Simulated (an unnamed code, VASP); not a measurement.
# GaP: VASP beside the unnamed code

One calculation is typed for both programs; each brings its own data sets and cutoff. How far apart do they land? The cell comes out of the VASP series on this material, whose earlier steps may have relaxed, scaled or displaced it; both programs get it as it stands.

Program: the unnamed code. Level of theory: plane waves, with VASP 6.6.1 beside it; relaxation of cell and atoms at PBEsol with D3(BJ), zone-centre phonons at PBEsol with D3(BJ) and relaxation of cell and atoms at r2SCAN. Results are calculated unless marked as measured.

### 1. The structure

The structure is hexagonal, space group P6_3mc (No. 186). Conventional cell: a = 3.796 Å, b = 3.796 Å, c = 6.262 Å, α = 90.00°, β = 90.00°, γ = 120.00°. Nearest to Ga lie 4 P at 2.33 to 2.34 Å. Nearest to P lie 4 Ga at 2.33 to 2.34 Å. Farther neighbours are not listed.

As a file:

```cif
data_structure
_symmetry_space_group_name_H-M 'P 1'
_symmetry_Int_Tables_number 1
_cell_length_a 3.7963
_cell_length_b 3.7963
_cell_length_c 6.2615
_cell_angle_alpha 90.000
_cell_angle_beta 90.000
_cell_angle_gamma 120.000
_cell_volume 78.15
loop_
_atom_site_label
_atom_site_type_symbol
_atom_site_fract_x
_atom_site_fract_y
_atom_site_fract_z
_atom_site_occupancy
Ga1 Ga 0.33333 0.66667 0.00015 1
Ga2 Ga 0.66667 0.33333 0.50015 1
P3 P 0.33333 0.66667 0.37385 1
P4 P 0.66667 0.33333 0.87385 1
```

### 2. The unnamed code: relaxation of cell and atoms, PBEsol with D3(BJ)

The unnamed code runs on its default PAW (the set named soft_2) files.

The relaxed volume is the usual yardstick between codes: its relative difference is about their pressure difference at one cell divided by the bulk modulus.

input.yaml reads:

```yaml
crystal:
  lattice:
    - [3.7963300678, 0.0, 0.0]
    - [-1.8981650339, 3.2877182799, 0.0]
    - [0.0, 0.0, 6.2615164057]
  atoms:
    - { symbol: Ga, position: [0.3333333333, 0.6666666667, 0.000148416] }
    - { symbol: Ga, position: [0.6666666667, 0.3333333333, 0.500148416] }
    - { symbol: P, position: [0.3333333333, 0.6666666667, 0.373851584] }
    - { symbol: P, position: [0.6666666667, 0.3333333333, 0.873851584] }
hamiltonian:
  xc: pbesol
  pseudopotentials: { kind: paw }
  dispersion: d3bj
kpoints:
  mp_grid: { grid: [10, 10, 6] }
scf:
  occupations: { method: gaussian, width: 0.03 }
relax:
  f_tol: 0.01
  max_steps: 60
  cell: { stress_tol: 0.05 }
output:
  forces: true
  stress: true
```

On the command line:

```bash
$ dft run input.yaml --threads 4 --pin off --max-ram 9216MiB --backend cpu --events-out ev --progress --plain --runs-dir out
```

Numbers of over 12 decimals in the logs are rounded to 6 here.

What it wrote:

```text
Engine: dft, aarch64-unknown-linux-gnu
Pseudopotentials: kind: paw
Pseudopotential: Ga, paw, valence charge 13, recommended cutoff 420 eV (normal), Ga.paw
Pseudopotential: P, paw, valence charge 5, recommended cutoff 420 eV (normal), P.paw
Functional definition: PBEsol
  exchange = pbesol_x
  correlation = pbesol_c
Crystal: 4 atoms, lattice volume = 78.152 Å³
Basis set: ecut = 420 eV, 1521 PW (Γ), exchange–correlation on 54×54×90 points (8 copies of the dense FFT grid, shifted against one another)
Bands: 22, of which v1, the nominal top of the filled ones, is band 18 counted from 1 (17 counted from 0)
Symmetry: 12 space group operations
Space group: P63mc (ITA 186), of the structure as read, at distance tolerance 4.3e-5 Å
k-points: 56 of 600 (time reversal used)
Non-local potential: Ga, projectors of the file, l = 0: 2, l = 1: 2, l = 2: 3, l = 3: 1
Non-local potential: P, projectors of the file, l = 0: 2, l = 1: 2, l = 2: 2
PAW form: soft (Blöchl's): semilocal exchange-correlation on the pseudo side does not see the compensation charge
PAW frozen core: Ga, regenerated for the run's functional, and the local potential with it (the file was generated under x = pbe(κ = 0.804, μ = 0.219515), c = pbe(β = 0.066725))
PAW frozen core: P, regenerated for the run's functional, and the local potential with it (the file was generated under x = pbe(κ = 0.804, μ = 0.219515), c = pbe(β = 0.066725))
PAW one-centre angular grid: Ga, 590 points (default); XC on 64 Gauss nodes
PAW one-centre angular grid: P, 110 points (default); XC on 64 Gauss nodes
Initial density: superposition of atomic densities (neutral atoms: chi_scale 0, normalization atom), corrected by the library's trained network
Initial wavefunctions: pseudopotential atomic-orbital guess
Functional: x = pbesol(κ = 0.804, μ = 0.123457), c = pbesol(β = 0.046)
SCF iter   1: F=—  HF=-8969.241777 eV  |F-HF|=—  |Δ(HF+E_count)|=         —  Δρ=4.54e-3  dr2=2.49e-2  ethr=1.77e-3  ⟨swp⟩=6.5  Hψ=6324  notcnv=0
preconditioner: auto → Resta (q_TF=auto, 2.398 Å⁻¹)  ε∞=4.3  [insulator: Δε(μ)=1.299 eV  Ē_g=13.959 eV  σ=0.030 eV  W_gap=1.00  n_scr=22 (ndim 8)  ℏωp=25.2 eV  f_vac=0.018  D(μ)=0.00/eV (n_scr^D=0)  ε∞_Penn≈4.3]
SCF iter   2: F=—  HF=-8969.231034 eV  |F-HF|=—  |Δ(HF+E_count)|=   1.07e-2  Δρ=2.20e-3  dr2=4.87e-3  ethr=6.91e-5  ⟨swp⟩=2.1  Hψ=2161  notcnv=0
SCF iter   3: F=—  HF=-8969.230021 eV  |F-HF|=—  |Δ(HF+E_count)|=   1.01e-3  Δρ=7.68e-4  dr2=3.56e-4  ethr=1.35e-5  ⟨swp⟩=2.0  Hψ=2388  notcnv=0
SCF iter   4: F=—  HF=-8969.229800 eV  |F-HF|=—  |Δ(HF+E_count)|=   2.21e-4  Δρ=2.90e-4  dr2=1.04e-4  ethr=9.88e-7  ⟨swp⟩=2.0  Hψ=2244  notcnv=0
SCF iter   5: F=—  HF=-8969.229827 eV  |F-HF|=—  |Δ(HF+E_count)|=   2.74e-5  Δρ=9.86e-5  dr2=1.21e-5  ethr=2.90e-7  ⟨swp⟩=2.6  Hψ=1672  notcnv=0
SCF iter   6: F=—  HF=-8969.229837 eV  |F-HF|=—  |Δ(HF+E_count)|=   9.63e-6  Δρ=1.93e-5  dr2=3.36e-7  ethr=3.36e-8  ⟨swp⟩=2.0  Hψ=2076  notcnv=0
SCF iter   7: F=-8969.229837 eV  HF=-8969.229837 eV  |F-HF|=1.32e-8  |Δ(HF+E_count)|=   5.98e-7  Δρ=3.05e-6  dr2=8.14e-9  ethr=2.78e-10  ⟨swp⟩=5.3  Hψ=4742  notcnv=0
SCF 1 converged in 7 iterations: F = -8969.229837 eV  dr2 = 8.14e-9
  greatest PAW one-centre occupation: 0.994 electrons in one spin orbital (limit 2), on the Ga atom at site 1 (counted from 0), in its partial waves of l = 2
relax step   1: F+E_penalty+E_count = -8969.22983727 eV  Δ(F+E_penalty+E_count) = +0.000e0 eV  max|allowed force component| = 7.621e-4 eV/Å  Δτ_max = 0.0000 Å  P = +0.157 GPa  Ω = 78.152 Å³  (7 SCF iters, dr2 threshold 1.00e-7 eV, accepted)
[...]
relax step   2: F+E_penalty+E_count = -8969.22987164 eV  Δ(F+E_penalty+E_count) = -3.437e-5 eV  max|allowed force component| = 1.570e-4 eV/Å  Δτ_max = 0.0000 Å  P = +0.047 GPa  Ω = 78.246 Å³  energy of the carried Pulay correction = -2.592e-5 eV  (4 SCF iters, dr2 threshold 6.21e-8 eV, accepted)
[...]
relax step   3: F+E_penalty+E_count = -8969.22990127 eV  Δ(F+E_penalty+E_count) = -2.963e-5 eV  max|allowed force component| = 1.581e-4 eV/Å  Δτ_max = 0.0000 Å  P = +0.047 GPa  Ω = 78.246 Å³  stress off target by 4.81e-2 GPa  SCF on the basis re-selected at this cell (its energy is not comparable with the rows above)  (5 SCF iters)
basis re-selected at this cell: Δ(F+E_penalty+E_count) = -2.963e-5 eV, ΔP = +0.000 GPa vs the last step (what re-selecting the basis moved, of the pressure what is left beyond the Pulay correction that the steps carried, after the strain that the cell walked since its last selection, with what the two solves' SCF thresholds leave and, on support functions, any second-order correction that the steps lacked; it is no m [...]
SCF converged after 5 iterations
Free energy (F): -8969.229901 eV
Harris-Foulkes:  -8969.229901 eV  (|F-HF|=1.09e-11)
Internal energy: -8969.229901 eV  (E = F + TS)
E sigma→0 (E₀):  -8969.229901 eV
Fermi energy:    8.220940 eV
--- Per-component energies (eV) ---
  E_band       = -108.071036
  E_kinetic    = 374.401332
  E_local      = -4362.531274  (includes V_loc(G=0)·N_el)
  E_nonlocal   = 920.274316
  E_hartree    = 2018.169022
  E_xc         = -260.456472
  E_vxc        = -239.461934  (∫ρ·V_xc dr)
  E_paw        = -5006.977858  (= ΣΔE_a)
  E_vpaw       = -837.091711  (= ΣTr[D̂ρ^β])
  E_aug_tail   = -0.000229  (compensation charges beyond the density's cutoff)
  E_ewald      = -2652.762098
  E_disp       = -1.164789  (pairwise vdW)
  E_core_change = 1.818148  (= ΣΔE_core)
  E_smearing   = -0.000000  (= −TS)
  E_closure    = 0.000000  (closes the sum)
  Σ components = -8969.229901   (vs F -8969.229901, Δ=0.00e0)
--- Forces (eV/Å), atoms counted from 1 ---
  atom   1  Ga     0.00000000     0.00000000     0.00015813
  atom   2  Ga     0.00000000    -0.00000000     0.00015813
  atom   3  P     -0.00000000     0.00000000    -0.00015815
  atom   4  P      0.00000000    -0.00000000    -0.00015815
  max |Σ_I F_I| component: 3.62e-8 eV/Å
--- Stress (GPa, compression-positive) ---
        0.048081       0.000000       0.000000
        0.000000       0.048081       0.000000
        0.000000       0.000000       0.044240
  P = ⅓ Tr σ = 0.0468 GPa (0.468 kbar)
--- Relaxed structure (2 steps of the walk, 2 accepted, 1 SCFs on fresh bases) ---
  F+E_penalty+E_count = -8969.22990127 eV   max|allowed force component| = 1.581e-4 eV/Å   (the final SCF, on the basis selected at the relaxed cell)
  cell:  # Å, volume = 78.2465 Å³
    - [3.797856, 0.0, 0]
    - [-1.898928, 3.289040, 0]
    - [0, 0, 6.264077]
  atoms:
    - { symbol: Ga, position: [0.333333, 0.666667, 0.000149975] }
    - { symbol: Ga, position: [0.666667, 0.333333, 0.500150] }
    - { symbol: P, position: [0.333333, 0.666667, 0.373850] }
    - { symbol: P, position: [0.666667, 0.333333, 0.873850] }
```

It took 5.1 s on 4 threads of Arm Neoverse V2, shared host; peak memory 0.39 GiB; 19 s of CPU time.

### 3. VASP: relaxation of cell and atoms, PBEsol with D3(BJ)

The same cell, functional, mesh and smearing now go to VASP, with its own data sets and cutoff.

Lines of VASP's logs that name or quote its potential files are left out.

INCAR reads:

```
SYSTEM = GaP
PREC = Accurate
ENCUT = 450
EDIFF = 1E-07
NELM = 100
ISMEAR = 0
SIGMA = 0.03
LREAL = .FALSE.
ALGO = Normal
GGA = PS
IVDW = 12
NBANDS = 24
LORBIT = 11
LWAVE = .FALSE.
LCHARG = .FALSE.
KPAR = 8
IBRION = 2
NSW = 50
ISIF = 3
EDIFFG = -0.002
```

POSCAR reads:

```
GaP
1.0
    3.7963300678      0.0000000000      0.0000000000
   -1.8981650339      3.2877182799      0.0000000000
    0.0000000000      0.0000000000      6.2615164057
Ga P
2 2
Direct
    0.3333333333      0.6666666667      0.0001484160
    0.6666666667      0.3333333333      0.5001484160
    0.3333333333      0.6666666667      0.3738515840
    0.6666666667      0.3333333333      0.8738515840
```

KPOINTS reads:

```
Automatic mesh
0
Gamma
10 10 6
0 0 0
```

The projector-augmented-wave data sets are Ga_d and P (PBE family, release 64).

On the command line:

```bash
$ mpirun -np 8 vasp_std
```

What it wrote:

```text
[banner, memory and clock lines left out]
running    8 mpi-ranks, on    1 nodes
 distrk:  each k-point on    1 cores,    8 groups
 distr:  one band on    1 cores,    1 groups

 POSCAR found type information on POSCAR GaP
 POSCAR found :  2 types and       4 ions
|                                                                             |
|           W    W    AA    RRRRR   N    N  II  N    N   GGGG   !!!           |
|           W    W   A  A   R    R  NN   N  II  NN   N  G    G  !!!           |
|           W    W  A    A  R    R  N N  N  II  N N  N  G       !!!           |
|           W WW W  AAAAAA  RRRRR   N  N N  II  N  N N  G  GGG   !            |
|           WW  WW  A    A  R   R   N   NN  II  N   NN  G    G                |
|           W    W  A    A  R    R  N    N  II  N    N   GGGG   !!!           |
|                                                                             |
|     For optimal performance we recommend to set                             |
|       NCORE = 2 up to number-of-cores-per-socket                            |
|     NCORE specifies how many cores store one orbital (NPAR=cpu/NCORE).      |
|     This setting can greatly improve the performance of VASP for DFT.       |
|     The default, NCORE=1 might be grossly inefficient on modern             |
|     multi-core architectures or massively parallel machines. Do your        |
|     Unfortunately you need to use the default for GW and RPA                |
|     calculations (for HF NCORE is supported but not extensively tested      |
|     yet).                                                                   |
|                                                                             |

|                                                                             |
|               ----> ADVICE to this user running VASP <----                  |
|                                                                             |
|     You enforced a specific xc type in the INCAR file but a different       |
|     [... a line on the potential file left out ...]
|     I HOPE YOU KNOW WHAT YOU ARE DOING!                                     |
|                                                                             |

 LDA part: xc-table for (Slater+PW92), standard interpolation
 POSCAR, INCAR and KPOINTS ok, starting setup
 FFT: planning ... GRIDC
 FFT: planning ... GRID_SOFT
 FFT: planning ... GRID
 WAVECAR not read
 entering main loop
       N       E                     dE             d eps       ncg     rms          rms(c)
DAV:   1     0.231904143554E+03    0.23190E+03   -0.16218E+04  2720   0.208E+03
DAV:   2     0.430023187174E+01   -0.22760E+03   -0.22068E+03  3024   0.448E+02
DAV:   3    -0.197120583885E+02   -0.24012E+02   -0.23858E+02  3320   0.118E+02
DAV:   4    -0.203830030140E+02   -0.67094E+00   -0.67037E+00  3392   0.220E+01
DAV:   5    -0.203997277329E+02   -0.16725E-01   -0.16716E-01  3536   0.298E+00    0.611E+00
DAV:   6    -0.198823444370E+02    0.51738E+00   -0.94467E-01  3896   0.158E+01    0.369E+00
DAV:   7    -0.198015499417E+02    0.80794E-01   -0.40777E-01  3424   0.394E+00    0.133E+00
DAV:   8    -0.197977954227E+02    0.37545E-02   -0.73372E-02  3464   0.367E+00    0.250E-01
DAV:   9    -0.197973872558E+02    0.40817E-03   -0.10066E-02  3448   0.194E+00    0.813E-02
DAV:  10    -0.197973596480E+02    0.27608E-04   -0.13301E-03  3680   0.461E-01    0.357E-02
DAV:  11    -0.197974362723E+02   -0.76624E-04   -0.24502E-04  3624   0.131E-01    0.278E-02
DAV:  12    -0.197974309480E+02    0.53243E-05   -0.26435E-05  3232   0.559E-02    0.231E-02
DAV:  13    -0.197974297425E+02    0.12055E-05   -0.70558E-06  3808   0.110E-02    0.835E-03
DAV:  14    -0.197974292637E+02    0.47883E-06   -0.25810E-06  3928   0.243E-02    0.693E-03
DAV:  15    -0.197974292901E+02   -0.26372E-07   -0.28438E-07  3104   0.389E-03
   1 F= -.20963309E+02 E0= -.20963309E+02  d E =-.209633E+02
 curvature:   0.00 expect dE= 0.000E+00 dE for cont linesearch  0.000E+00
 trial: gam= 0.00000 g(F)=  0.375E-07 g(S)=  0.420E-04 ort = 0.000E+00 (trialstep = 0.100E+01)
 search vector abs. value=  0.420E-04
 bond charge predicted
       N       E                     dE             d eps       ncg     rms          rms(c)
DAV:   1    -0.197964268160E+02    0.10024E-02   -0.61821E-03  3584   0.130E+00    0.125E-01
DAV:   2    -0.197960780376E+02    0.34878E-03   -0.81047E-04  3616   0.528E-01    0.586E-02
DAV:   3    -0.197959852886E+02    0.92749E-04   -0.12766E-04  3760   0.183E-01    0.113E-02
DAV:   4    -0.197959785104E+02    0.67782E-05   -0.17046E-05  3200   0.500E-02    0.450E-03
DAV:   5    -0.197959777298E+02    0.78059E-06   -0.10404E-06  3664   0.110E-02    0.120E-03
DAV:   6    -0.197959777732E+02   -0.43348E-07   -0.18697E-07  2112   0.543E-03
   2 F= -.20963293E+02 E0= -.20963293E+02  d E =0.153780E-04
 trial-energy change:    0.000015  1 .order    0.000007   -0.000042    0.000056
 step:   0.3169(harm=  0.4294)  dis= 0.00001  next Energy=   -20.963315 (dE=-0.639E-05)
 bond charge predicted
       N       E                     dE             d eps       ncg     rms          rms(c)
DAV:   1    -0.197971881039E+02   -0.12104E-02   -0.28972E-03  3576   0.895E-01    0.851E-02
DAV:   2    -0.197970261319E+02    0.16197E-03   -0.37588E-04  3616   0.357E-01    0.400E-02
DAV:   3    -0.197969816777E+02    0.44454E-04   -0.59556E-05  3704   0.126E-01    0.767E-03
DAV:   4    -0.197969777750E+02    0.39027E-05   -0.81136E-06  3184   0.347E-02    0.305E-03
DAV:   5    -0.197969769621E+02    0.81292E-06   -0.48050E-07  3152   0.744E-03    0.863E-04
DAV:   6    -0.197969768438E+02    0.11832E-06   -0.95014E-08  1528   0.394E-03    0.274E-04
DAV:   7    -0.197969768387E+02    0.50823E-08   -0.13455E-08  1432   0.111E-03
   3 F= -.20963311E+02 E0= -.20963311E+02  d E =-.234555E-05
 curvature:  -0.21 expect dE=-0.128E-06 dE for cont linesearch -0.120E-06
 trial: gam= 0.00000 g(F)=  0.275E-08 g(S)=  0.620E-06 ort =-0.494E-05 (trialstep = 0.863E+00)
 search vector abs. value=  0.623E-06
 reached required accuracy - stopping structural energy minimisation
```

From OUTCAR (step 3):

```text
ion  position               nearest neighbor table
   1  0.333  0.667  0.000-   4 2.33   4 2.33   4 2.33   3 2.34
   2  0.667  0.333  0.500-   3 2.33   3 2.33   3 2.33   4 2.34
   3  0.333  0.667  0.374-   2 2.33   2 2.33   2 2.33   1 2.34
   4  0.667  0.333  0.874-   1 2.33   1 2.33   1 2.33   2 2.34

  LATTYP: Found a hexagonal cell.
 ALAT       =     3.7963300678
 C/A-ratio  =     1.6493603807

 Subroutine GETGRP returns: Found 12 space group operations
 (whereof  6 operations were pure point group operations)

The static configuration has the point symmetry C_3v.
 The point group associated with its full space group is C_6v.

 Found     56 irreducible k-points:

   k-points           NKPTS =     56   k-points in BZ     NKDIM =     56   number of bands    NBANDS=     24

   dimension x,y,z NGX =    28 NGY =   28 NGZ =   48
   dimension x,y,z NGXF=    56 NGYF=   56 NGZF=   96

   ENCUT  =  450.0 eV  33.07 Ry    5.75 a.u.   6.57  6.57 10.83*2*pi/ulx,y,z

   NELECT =      36.0000    total number of electrons

 k-points in reciprocal lattice and weights: Automatic mesh
   0.00000000  0.00000000  0.00000000       0.002
   0.10000000  0.00000000  0.00000000       0.010
   0.20000000  0.00000000  0.00000000       0.010
   0.30000000  0.00000000  0.00000000       0.010
   0.40000000  0.00000000  0.00000000       0.010
   0.50000000  0.00000000  0.00000000       0.005
   0.10000000  0.10000000  0.00000000       0.010
   0.20000000  0.10000000  0.00000000       0.020
   0.30000000  0.10000000  0.00000000       0.020
[...]
0.40000000  0.20000000  0.50000000       0.010
   0.30000000  0.30000000  0.50000000       0.010

 Edisp (eV)   -1.16732

 average (electrostatic) potential at core
       1 -64.8769       2 -64.8769       3 -83.0538       4 -83.0538

 E-fermi :   5.2401

 k-point     1 :       0.0000    0.0000    0.0000
  band No.  band energies     occupation
    ...
     14       3.7300      2.00000
     15       3.7300      2.00000
     16       4.8429      2.00000
     17       5.0479      2.00000
     18       5.0479      2.00000
     19       6.4192      0.00000
     20       7.0996      0.00000
     21       8.6079      0.00000
     22       8.6079      0.00000
     23       9.0093      0.00000
    ...

 k-point     2 :       0.1000    0.0000    0.0000
  band No.  band energies     occupation
    ...
     14       2.8373      2.00000
     15       3.5026      2.00000
     16       4.1313      2.00000
     17       4.7022      2.00000
     18       4.9009      2.00000
     19       7.1028      0.00000
     20       7.6207      0.00000
     21       8.5268      0.00000
     22       8.8760      0.00000
     23       9.3275      0.00000
    ...

 k-point     3 :       0.2000    0.0000    0.0000
  band No.  band energies     occupation
    ...
     14       1.4370      2.00000
     15       2.6076      2.00000
     16       3.0232      2.00000
     17       4.2494      2.00000
     18       4.5369      2.00000
     19       7.1357      0.00000
     20       8.1137      0.00000
     21       9.3394      0.00000
     22       9.4085      0.00000
     23       9.4182      0.00000
    ...

 Edisp (eV)   -1.16633

  Total       0.00346     0.00346     0.00524     0.00000    -0.00000     0.00000
  in kB       0.07093     0.07093     0.10749     0.00000    -0.00000     0.00000
  external pressure =        0.08 kB  Pullay stress =        0.00 kB

  energy-cutoff  :      450.00
  volume of cell :       78.12
      direct lattice vectors                 reciprocal lattice vectors
     3.795823571  0.000000000 -0.000000000     0.263447439  0.152101450  0.000000000
    -1.897911785  3.287279641  0.000000000     0.000000000  0.304202900  0.000000000
     0.000000000 -0.000000000  6.260743626     0.000000000  0.000000000  0.159725435

 POSITION                                       TOTAL-FORCE (eV/Angst)
 -----------------------------------------------------------------------------------
     -0.00000      2.19152      0.00092        -0.000000      0.000000     -0.000119
      1.89791      1.09576      3.13129         0.000000     -0.000000     -0.000119
     -0.00000      2.19152      2.34060        -0.000000      0.000000      0.000119
      1.89791      1.09576      5.47097        -0.000000     -0.000000      0.000119
 -----------------------------------------------------------------------------------
    total drift:                               -0.000000      0.000000     -0.000346

  FREE ENERGIE OF THE ION-ELECTRON SYSTEM (eV)
  ---------------------------------------------------
  free  energy   TOTEN  =       -20.9633109577 eV

  energy  without entropy=      -20.9633109577  energy(sigma->0) =      -20.96331096

 reached required accuracy - stopping structural energy minimisation

 total charge
# of ion       s       p       d       tot
------------------------------------------
    1        0.866   0.892  10.020  11.779
    2        0.866   0.892  10.020  11.779
    3        1.015   1.531   0.000   2.547
    4        1.015   1.531   0.000   2.547
--------------------------------------------------
tot          3.763   4.847  20.041  28.651

[... 3 further parts left out ...]
```

CONTCAR:

```
GaP
   1.00000000000000
     3.7958235706688117    0.0000000000000000   -0.0000000000000000
    -1.8979117853344059    3.2872796405174332    0.0000000000000000
     0.0000000000000000   -0.0000000000000000    6.2607436257200453
  Ga              P
     2     2
Direct
     0.3333333332999970    0.6666666667000030    0.0001473410570664
     0.6666666667000030    0.3333333332999970    0.5001473410570665
     0.3333333332999970    0.6666666667000030    0.3738526589429360
     0.6666666667000030    0.3333333332999970    0.8738526589429358
```

[end of part 1 of 2]

[Lines on the potential files, build, host, timing and source positions are cut from VASP's logs without a mark.]

[Logs are printed without paths, hosts, clocks, repeated set-up lines and the standing remarks that a program may print on its own settings, such as how far it seeks lower states.]

[Hosts, paths, dates, database ids (printed as entryN), source tags and the programs' standing remarks are cut or masked in the printed files.]
